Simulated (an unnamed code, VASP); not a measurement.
# Cross-check of YRh between VASP and the unnamed code

One calculation is typed for both programs; each brings its own data sets. How far apart do they land? The cell is taken from a series of runs on this material, whose earlier steps may have relaxed, scaled, displaced or heated it; both programs get it as it stands.

Program: the unnamed code. Level of theory: plane waves, with VASP 6.6.1 beside it; PBEsol. Results are calculated unless marked as measured.

## Step 1: Starting point

Symmetry: Pm-3m, No. 221, cubic system. Conventional cell: a = 3.349 Å, b = 3.349 Å, c = 3.349 Å, α = 90.00°, β = 90.00°, γ = 90.00°. Nearest to Y lie 8 Rh at 2.90 Å. Nearest to Rh lie 8 Y at 2.90 Å. Farther neighbours are not listed.

As a file:

```xyz
2
Lattice="3.3493 0.0000 0.0000 0.0000 3.3493 0.0000 0.0000 0.0000 3.3493" Properties=species:S:1:pos:R:3 pbc="T T T"
Y     1.6746    1.6746    1.6746
Rh    0.0000    0.0000    0.0000
```

## Step 2: VASP: zone-centre phonons, PBEsol

Second derivatives magnify differences that forces hide, and they need a tight electronic threshold.

Lines of VASP's logs that name or quote its potential files are left out.

Input file INCAR:

```
SYSTEM = YRh
PREC = Accurate
ENCUT = 500
EDIFF = 1E-08
NELM = 120
ISMEAR = 1
SIGMA = 0.2
LREAL = .FALSE.
ALGO = Normal
GGA = PS
NBANDS = 19
LASPH = .TRUE.
LORBIT = 11
LWAVE = .FALSE.
LCHARG = .FALSE.
ISIF = 2
IBRION = 8
GGA_COMPAT = .FALSE.
KPAR = 2
```

Input file POSCAR:

```
YRh
1.0
    3.3492848664      0.0000000000      0.0000000000
    0.0000000000      3.3492848664      0.0000000000
    0.0000000000      0.0000000000      3.3492848664
Y Rh
1 1
Direct
    0.5000000000      0.5000000000      0.5000000000
    0.0000000000      0.0000000000      0.0000000000
```

Input file KPOINTS:

```
Automatic mesh
0
Gamma
12 12 12
0 0 0
```

PAW data sets: Y_sv and Rh_pv (PBE family, release 64).

The run is started by

```console
$ mpirun -np 2 vasp_std
```

Numbers of over 12 decimals in the logs are rounded to 6 here.

The program printed:

```text
[banner, memory and clock lines left out]
running    2 mpi-ranks, on    1 nodes
 distrk:  each k-point on    1 cores,    2 groups
 distr:  one band on    1 cores,    1 groups

 POSCAR found type information on POSCAR Y Rh
 POSCAR found :  2 types and       2 ions
|                                                                             |
|               ----> ADVICE to this user running VASP <----                  |
|                                                                             |
|     You enforced a specific xc type in the INCAR file but a different       |
|     [... a line on the potential file left out ...]
|     I HOPE YOU KNOW WHAT YOU ARE DOING!                                     |
|                                                                             |

 LDA part: xc-table for (Slater+PW92), standard interpolation
 POSCAR, INCAR and KPOINTS ok, starting setup
 FFT: planning ... GRIDC
 FFT: planning ... GRID_SOFT
 FFT: planning ... GRID
 WAVECAR not read
 entering main loop
       N       E                     dE             d eps       ncg     rms          rms(c)
DAV:   1     0.197504477776E+03    0.19750E+03   -0.14730E+04  3192   0.138E+03
DAV:   2    -0.894425227840E+01   -0.20645E+03   -0.20226E+03  3492   0.383E+02
DAV:   3    -0.169192888183E+02   -0.79750E+01   -0.78876E+01  5014   0.647E+01
DAV:   4    -0.171114325172E+02   -0.19214E+00   -0.19173E+00  3777   0.737E+00
DAV:   5    -0.171164705284E+02   -0.50380E-02   -0.50377E-02  4226   0.864E-01    0.400E+01
DAV:   6    -0.166629976652E+02    0.45347E+00   -0.90284E-01  3676   0.765E+00    0.232E+01
DAV:   7    -0.167223784695E+02   -0.59381E-01   -0.21144E+00  3850   0.639E+00    0.114E+01
DAV:   8    -0.165659509094E+02    0.15643E+00   -0.12476E+00  3450   0.606E+00    0.216E+00
DAV:   9    -0.165554151968E+02    0.10536E-01   -0.78728E-02  3451   0.235E+00    0.800E-01
DAV:  10    -0.165549264137E+02    0.48878E-03   -0.48625E-03  3838   0.515E-01    0.133E-01
DAV:  11    -0.165549648454E+02   -0.38432E-04   -0.23683E-04  3445   0.122E-01    0.113E-01
DAV:  12    -0.165549649422E+02   -0.96876E-07   -0.28483E-05  3461   0.454E-02    0.278E-02
DAV:  13    -0.165549645654E+02    0.37679E-06   -0.24137E-06  3496   0.135E-02    0.190E-02
DAV:  14    -0.165549642753E+02    0.29014E-06   -0.28105E-07  3468   0.326E-03    0.316E-04
DAV:  15    -0.165549642776E+02   -0.23156E-08   -0.58543E-09  1980   0.648E-04
   1 F= -.16554964E+02 E0= -.16554095E+02  d E =-.260790E-02
 Linear response reoptimize wavefunctions to high precision
DAV:   1    -0.165549642792E+02   -0.16021E-08   -0.50628E-10  1908   0.178E-04
DAV:   2    -0.165549642792E+02   -0.14097E-10   -0.92102E-11  1695   0.689E-05
 Linear response DOF=           2
 Linear response progress:
  Degree of freedom:   1/  2
       N       E                     dE             d eps       ncg     rms          rms(c)
RMM:   1    -0.279182105375E+00   -0.27918E+00    0.44407E+00  8521   0.105E+01
RMM:   2    -0.260243374301E+00    0.18939E-01   -0.15494E-01 11361   0.174E+00    0.256E-01
RMM:   3    -0.261832566499E+00   -0.15892E-02   -0.10988E-02 12421   0.443E-01    0.156E-01
RMM:   4    -0.262543206816E+00   -0.71064E-03   -0.16023E-03 13821   0.168E-01    0.324E-02
RMM:   5    -0.262540978428E+00    0.22284E-05   -0.34881E-04 15592   0.648E-02    0.217E-02
RMM:   6    -0.262378333533E+00    0.16264E-03   -0.52223E-05 14866   0.265E-02    0.121E-02
RMM:   7    -0.262288288202E+00    0.90045E-04   -0.12679E-05 14699   0.144E-02    0.363E-03
RMM:   8    -0.262301763959E+00   -0.13476E-04   -0.39864E-06 14798   0.686E-03    0.173E-03
RMM:   9    -0.262289727439E+00    0.12037E-04   -0.24432E-06 16671   0.346E-03    0.608E-04
RMM:  10    -0.262283420153E+00    0.63073E-05   -0.88630E-06 16162   0.187E-03    0.123E-04
RMM:  11    -0.262282829598E+00    0.59056E-06   -0.72089E-06 16437   0.118E-03    0.800E-05
RMM:  12    -0.262282288250E+00    0.54135E-06   -0.53224E-06 17246   0.815E-04    0.427E-05
RMM:  13    -0.262281694274E+00    0.59398E-06   -0.44386E-06 16705   0.620E-04    0.155E-05
RMM:  14    -0.262281749406E+00   -0.55132E-07   -0.31645E-06 17111   0.486E-04    0.910E-06
[...]
RMM:  18    -0.262281643419E+00    0.43470E-07   -0.97341E-07 13641   0.249E-04    0.268E-06
RMM:  19    -0.262281687233E+00   -0.43815E-07   -0.69157E-07 11779   0.218E-04    0.106E-05
RMM:  20    -0.262281706913E+00   -0.19680E-07   -0.49201E-07 11700   0.194E-04    0.162E-05
RMM:  21    -0.262281703123E+00    0.37897E-08   -0.35833E-07  8857   0.173E-04    0.181E-05
RMM:  22    -0.262281706265E+00   -0.31420E-08   -0.23151E-07  8348   0.156E-04    0.207E-05
RMM:  23    -0.262281687886E+00    0.18380E-07   -0.13924E-07  9254   0.141E-04    0.208E-05
RMM:  24    -0.262281701336E+00   -0.13450E-07   -0.77845E-08  7713   0.128E-04    0.243E-05
RMM:  25    -0.262281700843E+00    0.49297E-09   -0.28347E-08  7337   0.118E-04    0.258E-05
 first order change of Fermi-energy  -0.16486E-02
 force on displaced ion       1 direction 1 :  -4.270   0.000  -0.000
 Linear response progress:
  Degree of freedom:   2/  2
       N       E                     dE             d eps       ncg     rms          rms(c)
RMM:   1    -0.384349160934E+00   -0.38435E+00    0.26575E+01  8279   0.678E+01
RMM:   2    -0.520388231400E+00   -0.13604E+00   -0.15483E-01 11210   0.279E+00    0.264E-01
RMM:   3    -0.520514204096E+00   -0.12597E-03   -0.76639E-03 13485   0.461E-01    0.167E-01
RMM:   4    -0.520730051728E+00   -0.21585E-03   -0.73118E-04 13471   0.149E-01    0.372E-02
RMM:   5    -0.520713200150E+00    0.16852E-04   -0.12216E-04 15000   0.447E-02    0.119E-02
RMM:   6    -0.520663686041E+00    0.49514E-04   -0.30149E-05 14226   0.167E-02    0.912E-03
RMM:   7    -0.520630477054E+00    0.33209E-04   -0.11205E-05 14001   0.951E-03    0.259E-03
RMM:   8    -0.520621399812E+00    0.90772E-05   -0.40699E-06 15182   0.477E-03    0.110E-03
RMM:   9    -0.520623879975E+00   -0.24802E-05   -0.23850E-06 14815   0.234E-03    0.359E-04
RMM:  10    -0.520623900835E+00   -0.20860E-07   -0.15509E-06 15481   0.131E-03    0.133E-04
RMM:  11    -0.520624444423E+00   -0.54359E-06   -0.10036E-06 16287   0.819E-04    0.695E-05
RMM:  12    -0.520624786409E+00   -0.34199E-06   -0.83346E-07 15354   0.592E-04    0.295E-05
RMM:  13    -0.520624699153E+00    0.87255E-07   -0.59630E-07 16066   0.445E-04    0.465E-05
RMM:  14    -0.520624732575E+00   -0.33422E-07   -0.45605E-07 15497   0.352E-04    0.416E-05
RMM:  15    -0.520624719967E+00    0.12608E-07   -0.34704E-07 14468   0.298E-04    0.119E-04
RMM:  16    -0.520624754068E+00   -0.34101E-07   -0.27088E-07 14074   0.262E-04    0.493E-05
RMM:  17    -0.520624780332E+00   -0.26264E-07   -0.20046E-07 15111   0.211E-04    0.376E-05
RMM:  18    -0.520624792174E+00   -0.11842E-07   -0.14357E-07 15583   0.174E-04    0.418E-05
RMM:  19    -0.520624808326E+00   -0.16152E-07   -0.11358E-07 14555   0.150E-04    0.464E-05
RMM:  20    -0.520624831058E+00   -0.22732E-07   -0.89950E-08 18517   0.150E-04    0.588E-06
RMM:  21    -0.520624836185E+00   -0.51272E-08   -0.67984E-08 15522   0.122E-04    0.147E-05
 first order change of Fermi-energy   0.19222E-02
 force on displaced ion       2 direction 1 :  -4.258   0.000  -0.000
 Linear response finished
```

OUTCAR, selected parts (step 2):

```text
ion  position               nearest neighbor table
   1  0.500  0.500  0.500-   2 2.90   2 2.90   2 2.90   2 2.90   2 2.90   2 2.90   2 2.90   2 2.90

  LATTYP: Found a simple cubic cell.
 ALAT       =     3.3492848664

 Subroutine GETGRP returns: Found 48 space group operations
 (whereof 48 operations were pure point group operations)

The static configuration has the point symmetry O_h .

 Found     84 irreducible k-points:

   k-points           NKPTS =     84   k-points in BZ     NKDIM =     84   number of bands    NBANDS=     19

   dimension x,y,z NGX =    24 NGY =   24 NGZ =   24
   dimension x,y,z NGXF=    48 NGYF=   48 NGZF=   48

   ENCUT  =  500.0 eV  36.75 Ry    6.06 a.u.   6.11  6.11  6.11*2*pi/ulx,y,z

   NELECT =      26.0000    total number of electrons

 k-points in reciprocal lattice and weights: Automatic mesh
   0.00000000  0.00000000  0.00000000       0.001
   0.08333333  0.00000000  0.00000000       0.003
   0.16666667  0.00000000  0.00000000       0.003
   0.25000000  0.00000000  0.00000000       0.003
   0.33333333  0.00000000  0.00000000       0.003
   0.41666667  0.00000000  0.00000000       0.003
   0.50000000  0.00000000  0.00000000       0.002
   0.08333333  0.08333333  0.00000000       0.007
   0.16666667  0.08333333  0.00000000       0.014
[...]
0.50000000  0.50000000  0.41666667       0.003
   0.50000000  0.50000000  0.50000000       0.001

 average (electrostatic) potential at core
       1 -32.6077       2 -74.7226

  Total        0.8907469      0.8907469      0.8907469      0.0000000     -0.0000000      0.0000000
  in kB       37.9846926     37.9846926     37.9846926      0.0000000     -0.0000000      0.0000000
  external PRESSURE =      37.9846926 kB  Pullay stress =       0.0000000 kB

  energy-cutoff  :      500.00
  volume of cell :       37.57
      direct lattice vectors                 reciprocal lattice vectors
     3.349284866  0.000000000  0.000000000     0.298571199  0.000000000  0.000000000
     0.000000000  3.349284866  0.000000000     0.000000000  0.298571199  0.000000000
     0.000000000  0.000000000  3.349284866     0.000000000  0.000000000  0.298571199

 POSITION                                       TOTAL-FORCE (eV/Angst)
 -----------------------------------------------------------------------------------
      1.67464      1.67464      1.67464         0.000000      0.000000      0.000000
      0.00000      0.00000      0.00000         0.000000      0.000000      0.000000
 -----------------------------------------------------------------------------------
    total drift:                                0.000000      0.000000     -0.000000

 Eigenvectors and eigenvalues of the dynamical matrix
 ----------------------------------------------------

   1 f  =    4.674360 THz    29.369868 2PiTHz  155.919854 cm-1    19.331589 meV
             X         Y         Z           dx          dy          dz
      1.674642  1.674642  1.674642    -0.414775   -0.000000   -0.604259
      0.000000  0.000000  0.000000     0.385008    0.000000    0.560893

   2 f  =    4.674360 THz    29.369868 2PiTHz  155.919854 cm-1    19.331589 meV
             X         Y         Z           dx          dy          dz
      1.674642  1.674642  1.674642     0.000000   -0.732917   -0.000000
      0.000000  0.000000  0.000000     0.000000    0.680318   -0.000000

   3 f  =    4.674360 THz    29.369868 2PiTHz  155.919854 cm-1    19.331589 meV
             X         Y         Z           dx          dy          dz
      1.674642  1.674642  1.674642     0.604259   -0.000000   -0.414775
      0.000000  0.000000  0.000000    -0.560893    0.000000    0.385008

   4 f/i=    0.003156 THz     0.019827 2PiTHz    0.105259 cm-1     0.013050 meV
             X         Y         Z           dx          dy          dz
      1.674642  1.674642  1.674642    -0.104580   -0.219455   -0.635402
      0.000000  0.000000  0.000000    -0.112666   -0.236422   -0.684528

   5 f/i=    0.003156 THz     0.019827 2PiTHz    0.105259 cm-1     0.013050 meV
             X         Y         Z           dx          dy          dz
      1.674642  1.674642  1.674642     0.390638   -0.543167    0.123304
      0.000000  0.000000  0.000000     0.420840   -0.585162    0.132837

   6 f/i=    0.003156 THz     0.019827 2PiTHz    0.105259 cm-1     0.013050 meV
             X         Y         Z           dx          dy          dz
      1.674642  1.674642  1.674642    -0.547081   -0.345892    0.209508
      0.000000  0.000000  0.000000    -0.589379   -0.372635    0.225706

 ELASTIC MODULI CONTR FROM IONIC RELAXATION (kBar)
 Direction    XX          YY          ZZ          XY          YZ          ZX
 --------------------------------------------------------------------------------
 XX           0.0000      0.0000      0.0000      0.0000      0.0000      0.0000
 YY           0.0000      0.0000      0.0000      0.0000      0.0000      0.0000
 ZZ           0.0000      0.0000      0.0000      0.0000      0.0000      0.0000
 XY           0.0000      0.0000      0.0000      0.0000      0.0000      0.0000
 YZ           0.0000      0.0000      0.0000      0.0000      0.0000      0.0000
 ZX           0.0000      0.0000      0.0000      0.0000      0.0000      0.0000
 --------------------------------------------------------------------------------
```

(Part 1 of 2 ends here.)

[Lines on the potential files, build, host, timing and source positions are cut from VASP's logs without a mark.]

[Logs are printed without paths, hosts, clocks, repeated set-up lines and the standing remarks that a program may print on its own settings, such as how far it seeks lower states.]

[Hosts, paths, dates, database ids (printed as entryN), source tags and the programs' standing remarks are cut or masked in the printed files.]

[VASP runs that did not converge can be left out without a line of their own.]
